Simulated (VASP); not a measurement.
# HfCd (P4/nmm) in VASP: single point with r2SCAN

Aim: the single point of HfCd with r2SCAN.

Program: VASP 6.6.1. These are calculated values, not measurements. Logs are shortened: lines on timing, memory, paths and dates and some standing lists are left out, and cuts for length are marked.

## 1. The cell of the first run

Symmetry: P4/nmm, No. 129, tetragonal system. Conventional cell: a = 3.047 Å, b = 3.047 Å, c = 9.162 Å, α = 90.00°, β = 90.00°, γ = 90.00°. Within 4.0 Å of Hf (site symmetry 4mm) lie 8 Hf at 3.05 to 3.06 Å and 4 Cd at 3.21 Å. Within 4.0 Å of Cd (site symmetry 4mm) lie 8 Cd at 3.05 to 3.11 Å and 4 Hf at 3.21 Å.

## 2. Single point, r2SCAN

POSCAR

```
HfCd
1.0
    3.0472637000      0.0000000000      0.0000000000
    0.0000000000      3.0472637000      0.0000000000
    0.0000000000      0.0000000000      9.1624637600
Hf Cd
2 2
Direct
    0.0000000000      0.5000000000      0.8816416700
    0.5000000000      0.0000000000      0.1183583300
    0.0000000000      0.5000000000      0.3774743300
    0.5000000000      0.0000000000      0.6225256700
```

INCAR.step1

```
  PREC = Accurate
  ENCUT = 520
  ISMEAR = -1
  SIGMA = 0.08
  LREAL = False
  LASPH = True
  NELM = 100
  NBANDS = 30
  GGA = PE
  ALGO = Normal
  EDIFF = 1E-4
  LWAVE = True
  LCHARG = False
```

INCAR.step2

```
  PREC = Accurate
  ENCUT = 520
  EDIFF = 1E-6
  ISMEAR = -1
  SIGMA = 0.08
  LREAL = False
  LASPH = True
  NELM = 100
  ALGO = Normal
  ISIF = 2
  LWAVE = False
  LCHARG = False
  METAGGA = R2SCAN
  LMIXTAU = True
  NBANDS = 30
  ISTART = 1
```

KPOINTS

```
regular mesh
0
Gamma
  12 12 4
```

Potentials or basis: VASP PAW PBE potentials, release 64 (Hf_pv, Cd).

Launch:

```console
cat potpaw_PBE.64/Hf_pv/POTCAR potpaw_PBE.64/Cd/POTCAR > POTCAR
cp INCAR.step1 INCAR
mpirun -np 1 vasp_std > vasp.out
cp INCAR.step2 INCAR
mpirun -np 1 vasp_std > vasp.out
```

OUTCAR:

```text
PREC = Accurate
   ENCUT = 520
   EDIFF = 1E-6
   ISMEAR = -1
   LREAL = False
   LASPH = True
   NELM = 100
   ISIF = 2
   METAGGA = R2SCAN
   ISTART = 1

 ion  position               nearest neighbor table
   1  0.000  0.500  0.882-   2 3.06   2 3.06   2 3.06   2 3.06   4 3.21   4 3.21   4 3.21   4 3.21

   2  0.500  0.000  0.118-   1 3.06   1 3.06   1 3.06   1 3.06   3 3.21   3 3.21   3 3.21   3 3.21

   3  0.000  0.500  0.377-   4 3.11   4 3.11   4 3.11   4 3.11   2 3.21   2 3.21   2 3.21   2 3.21

   4  0.500  0.000  0.623-   3 3.11   3 3.11   3 3.11   3 3.11   1 3.21   1 3.21   1 3.21   1 3.21

  LATTYP: Found a simple tetragonal cell.
 ALAT       =     3.0472637000
 C/A-ratio  =     3.0067840076

  Lattice vectors:

 A1 = (   3.0472637000,   0.0000000000,   0.0000000000)
 A2 = (   0.0000000000,   3.0472637000,   0.0000000000)
 A3 = (   0.0000000000,   0.0000000000,   9.1624637600)

Analysis of symmetry for initial positions (statically):
=====================================================================
 Subroutine PRICEL returns:
 Original cell was already a primitive cell.

 Routine SETGRP: Setting up the symmetry group for a
 simple tetragonal supercell.

 Subroutine GETGRP returns: Found 16 space group operations
 (whereof  8 operations were pure point group operations)
 out of a pool of 16 trial point group operations.

The static configuration has the point symmetry D_2d.
 The point group associated with its full space group is D_4h.

Analysis of symmetry for dynamics (positions and initial velocities):
=====================================================================
 Subroutine PRICEL returns:
 Original cell was already a primitive cell.

 Routine SETGRP: Setting up the symmetry group for a
 simple tetragonal supercell.

 Subroutine GETGRP returns: Found 16 space group operations
 (whereof  8 operations were pure point group operations)
 out of a pool of 16 trial point group operations.

The dynamic configuration has the point symmetry D_2d.
 The point group associated with its full space group is D_4h.

 Subroutine INISYM returns: Found 16 space group operations
 (whereof  8 operations are pure point group operations),
 and found     1 'primitive' translations

----------------------------------------------------------------------------------------

                                     Primitive cell

  volume of cell :      85.0810

  direct lattice vectors                    reciprocal lattice vectors
     3.047263700  0.000000000  0.000000000     0.328163263  0.000000000  0.000000000
     0.000000000  3.047263700  0.000000000     0.000000000  0.328163263  0.000000000
     0.000000000  0.000000000  9.162463760     0.000000000  0.000000000  0.109140950

  length of vectors
     3.047263700  3.047263700  9.162463760     0.328163263  0.328163263  0.109140950

  position of ions in fractional coordinates (direct lattice)
     0.000000000  0.500000000  0.881641670
     0.500000000  0.000000000  0.118358330
     0.000000000  0.500000000  0.377474330
     0.500000000  0.000000000  0.622525670

  ion indices of the primitive-cell ions
   primitive index   ion index
                 1           1
                 2           2
                 3           3
                 4           4

----------------------------------------------------------------------------------------

 KPOINTS: regular mesh

Automatic generation of k-mesh.
 Grid dimensions read from file:
 generate k-points for:   12   12    4

 Generating k-lattice:

  Cartesian coordinates                     Fractional coordinates (reciprocal lattice)
     0.027346939  0.000000000  0.000000000     0.083333333  0.000000000  0.000000000
     0.000000000  0.027346939  0.000000000     0.000000000  0.083333333  0.000000000
     0.000000000  0.000000000  0.027285238     0.000000000  0.000000000  0.250000000

  Length of vectors
     0.027346939  0.027346939  0.027285238

  Shift w.r.t. Gamma in fractional coordinates (k-lattice)
     0.000000000  0.000000000  0.000000000

 Subroutine IBZKPT returns following result:
 ===========================================

 Found     84 irreducible k-points:

 Following reciprocal coordinates:
            Coordinates               Weight
  0.000000  0.000000  0.000000      1.000000
  0.083333  0.000000  0.000000      4.000000
  0.166667  0.000000  0.000000      4.000000
  0.250000  0.000000  0.000000      4.000000
  0.333333  0.000000  0.000000      4.000000
  0.416667  0.000000  0.000000      4.000000
[... 16 lines left out ...]
  0.333333  0.333333  0.000000      4.000000
  0.416667  0.333333  0.000000      8.000000
 [... further k-points ...]
   k-points           NKPTS =     84   k-points in BZ     NKDIM =     84   number of bands    NBANDS=     30
   number of dos      NEDOS =    301   number of ions     NIONS =      4
   total plane-waves  NPLWV =  40320
   dimension x,y,z NGX =    24 NGY =   24 NGZ =   70
   dimension x,y,z NGXF=    48 NGYF=   48 NGZF=  140
   ions per type =               2   2
   NGX,Y,Z   is equivalent  to a cutoff of  13.09, 13.09, 12.70 a.u.
   NGXF,Y,Z  is equivalent  to a cutoff of  26.19, 26.19, 25.40 a.u.
 SYSTEM =  unknown system
   PREC   = accura    normal or accurate (medium, high low for compatibility)
   ISTART =      1    job   : 0-new  1-cont  2-samecut
   ICHARG =      0    charge: 1-file 2-atom 10-const
   ISPIN  =      1    spin polarized calculation?
   LNONCOLLINEAR =      F non collinear calculations
   LSORBIT =      F    spin-orbit coupling
   LASPH  =      T    aspherical Exc in radial PAW
   ENCUT  =  520.0 eV  38.22 Ry    6.18 a.u.   5.67  5.67 17.04*2*pi/ulx,y,z
   NELM   =    100;   NELMIN=  2; NELMDL=  0     # of ELM steps
   EDIFF  = 0.1E-05   stopping-criterion for ELM
   LREAL  =      F    real-space projection
   EDIFFG = 0.1E-04   stopping-criterion for IOM
   NSW    =      0    number of steps for IOM
   IBRION =     -1    ionic relax: 0-MD 1-quasi-New 2-CG
   NFREE  =      0    steps in history (QN), initial steepest desc. (CG)
   ISIF   =      2    stress and relaxation
   ISYM   =      2    0-nonsym 1-usesym 2-fastsym
   POTIM  = 0.5000    time-step for ionic-motion
   TEBEG  =    0.0;   TEEND  =   0.0 temperature during run
   PSTRESS=    0.0 pullay stress
   NELECT =      44.0000    total number of electrons
   NUPDOWN=      -1.0000    fix difference up-down
   EMIN   =  10.00;   EMAX   =-10.00  energy-range for DOS
   EFERMI =   0.00;   METHOD = LEGACY
   ISMEAR =    -1;   SIGMA  =   0.08  broadening in eV -4-tet -1-fermi 0-gaus
   EFERMI_NEDOS =   21; number of points for ismear=-14 and -15
   IALGO  =     38    algorithm
   IMIX   =      4    mixing-type and parameters
     AMIX     =   0.40;   BMIX     =  1.00
     AMIX_MAG =   1.60;   BMIX_MAG =  1.00
  volume/ion in A,a.u.               =      21.27       143.54
  Fermi-wavevector in a.u.,A,eV,Ry     =   1.314059  2.483212 23.493883  1.726752
  Thomas-Fermi vector in A             =   2.444339
   LORBIT       =      0    0 simple, 1 ext, 2 COOP (PROOUT), +10 PAW based schemes
   METAGGA = R2SCAN    functional components
   LHFCALC =     F    Hartree Fock is set to
   AEXX    =    0.0000 exact exchange contribution
   IVDW    =     0    specifies the selected vdW correction
   LEPSILON=     F    determine dielectric tensor
   LRPA    =     F    only Hartree local field effects (RPA)
 non-spin polarized calculation
  energy-cutoff  :      520.00
  volume of cell :       85.08
 maximum number of plane-waves:      2316
 NGX is ok and might be reduce to    24
   NGX = 11   NGY = 11   NGZ = 35

 number of electron      43.9999997 magnetization

 Free energy of the ion-electron system (eV)
  ---------------------------------------------------
  ext. energy  EPLUGINS =         0.00000000
  ---------------------------------------------------
  free energy    TOTEN  =      -130.89164310 eV

  energy without entropy =     -130.84732427  energy(sigma->0) =     -130.86948369

 E-fermi :   3.9524     XC(G=0): -12.2097

 val. band max:        3.9257756162   @ k =   0.0000   0.0000   0.0000
 cond. band min:       3.9686635016   @ k =   0.3333   0.0000   0.0000
 fundamental gap:      0.0428878854
 Fermi energy:         3.9523915320

 k-point     1 :       0.0000    0.0000    0.0000
  band No.  band energies     occupation
      1     -28.0387      2.00000
      2     -27.5513      2.00000
      3     -27.5513      2.00000
      4     -27.5060      2.00000
      5     -27.3552      2.00000
      6     -27.3552      2.00000
[... 22 lines left out ...]
     29       9.3211      0.00000
     30       9.6348      0.00000

 k-point     2 :       0.0833    0.0000    0.0000
  band No.  band energies     occupation
      1     -28.0312      2.00000
      2     -27.6245      2.00000
      3     -27.5443      2.00000
      4     -27.4771      2.00000
      5     -27.3969      2.00000
      6     -27.3547      2.00000
[... 22 lines left out ...]
     29       9.6686      0.00000
     30       9.6694      0.00000

 k-point     3 :       0.1667    0.0000    0.0000
  band No.  band energies     occupation
      1     -28.0154      2.00000
      2     -27.7587      2.00000
      3     -27.5244      2.00000
      4     -27.5032      2.00000
      5     -27.4637      2.00000
      6     -27.3541      2.00000
[... 22 lines left out ...]
     29       9.4422      0.00000
     30       9.8347      0.00000

 k-point     4 :       0.2500    0.0000    0.0000
  band No.  band energies     occupation
      1     -28.0171      2.00000
      2     -27.9165      2.00000
      3     -27.6168      2.00000
      4     -27.4950      2.00000
      5     -27.4719      2.00000
      6     -27.3556      2.00000
[... 616 lines left out ...]
     29       9.8895      0.00000
     30       9.8895      0.00000

 k-point    23 :       0.3333    0.3333    0.0000
  band No.  band energies     occupation
      1     -28.0487      2.00000
      2     -28.0149      2.00000
      3     -27.8570      2.00000
      4     -27.7203      2.00000
      5     -27.6632      2.00000
      6     -27.5191      2.00000
[... 22 lines left out ...]
     29       8.0476      0.00000
     30       9.0564      0.00000

 k-point    24 :       0.4167    0.3333    0.0000
  band No.  band energies     occupation
      1     -28.1004      2.00000
      2     -28.0899      2.00000
      3     -27.8319      2.00000
      4     -27.7574      2.00000
      5     -27.6455      2.00000
      6     -27.5599      2.00000
[... 22 lines left out ...]
     29       8.8361      0.00000
     30       9.6644      0.00000

 [... further k-points ...]
[... 5 lines left out ...]
  --------------------------------------------------------------------------------------
  -------------------------------------------------------------------------------------
  Total        0.0886660      0.0886660      0.0118034      0.0000000      0.0000000     -0.0000000
  in kB        1.6696880      1.6696880      0.2222732      0.0000000      0.0000000     -0.0000000
  external PRESSURE =       1.1872164 kB  Pullay stress =       0.0000000 kB

 VOLUME and BASIS-vectors are now :
 -----------------------------------------------------------------------------
  energy-cutoff  :      520.00
  volume of cell :       85.08
      direct lattice vectors                 reciprocal lattice vectors
     3.047263700  0.000000000  0.000000000     0.328163263  0.000000000  0.000000000
     0.000000000  3.047263700  0.000000000     0.000000000  0.328163263  0.000000000
     0.000000000  0.000000000  9.162463760     0.000000000  0.000000000  0.109140950

 POSITION                                       TOTAL-FORCE (eV/Angst)
 -----------------------------------------------------------------------------------
      0.00000      1.52363      8.07801        -0.000000     -0.000000      0.016928
      1.52363      0.00000      1.08445         0.000000     -0.000000     -0.016928
      0.00000      1.52363      3.45859         0.000000      0.000000     -0.032126
      1.52363      0.00000      5.70387        -0.000000     -0.000000      0.032126
 -----------------------------------------------------------------------------------
    total drift:                                0.000000      0.000000      0.000000

  FREE ENERGIE OF THE ION-ELECTRON SYSTEM (eV)
  ---------------------------------------------------
  free  energy   TOTEN  =      -130.8916430974 eV

  energy  without entropy=     -130.8473242737  energy(sigma->0) =     -130.86948369
```

Wall time 4.9 min (1 thread of Intel Xeon 6975P-C (Granite Rapids), shared host); peak memory 0.33 GiB.

Results:

```
Free energy            : -130.8916 eV
Pressure               : 0.1 GPa
Largest force          : 0.032 eV/Å
Band gap on the k mesh : zero (bands 22 and 23 overlap by 0.93 eV)
```

Forces on the atoms (eV/Å):
```
Hf   0.000  0.000  0.017
Hf   0.000  0.000 -0.017
Cd   0.000  0.000 -0.032
Cd   0.000  0.000  0.032
```

Stress tensor (GPa, compression positive):
```
0.17 0.00 0.00
0.00 0.17 0.00
0.00 0.00 0.02
```

Levels at points of the mesh, in eV from the Fermi level:
```
           k point  band 18  band 19  band 20  band 21  band 22  band 23  band 24  band 25  band 26  band 27
(0.00, 0.00, 0.00)    -6.21    -5.96    -2.53    -1.89    -0.03     0.08     2.52     2.52     2.81     5.25
(0.50, 0.00, 0.00)    -3.69    -3.22    -3.22    -1.13    -1.13     0.42     0.42     2.29     2.29     2.31
(0.50, 0.50, 0.00)    -2.96    -1.81    -1.81     0.76     0.76     1.02     1.02     2.75     2.75     3.17
(0.00, 0.00, 0.50)    -7.55    -4.13    -3.14    -1.89    -0.64     0.08     2.56     2.56     2.80     5.08
(0.50, 0.00, 0.50)    -3.96    -2.44    -2.44    -1.87    -1.87     0.43     0.43     2.29     2.29     2.90
(0.50, 0.50, 0.50)    -2.96    -1.51    -1.51    -0.50    -0.50     2.28     2.28     2.73     2.73     4.29
```

Caveat: the PAW data sets were made with another functional, which shifts forces and pressure a little; spin-orbit coupling is left out, which moves the levels of the heavy elements.
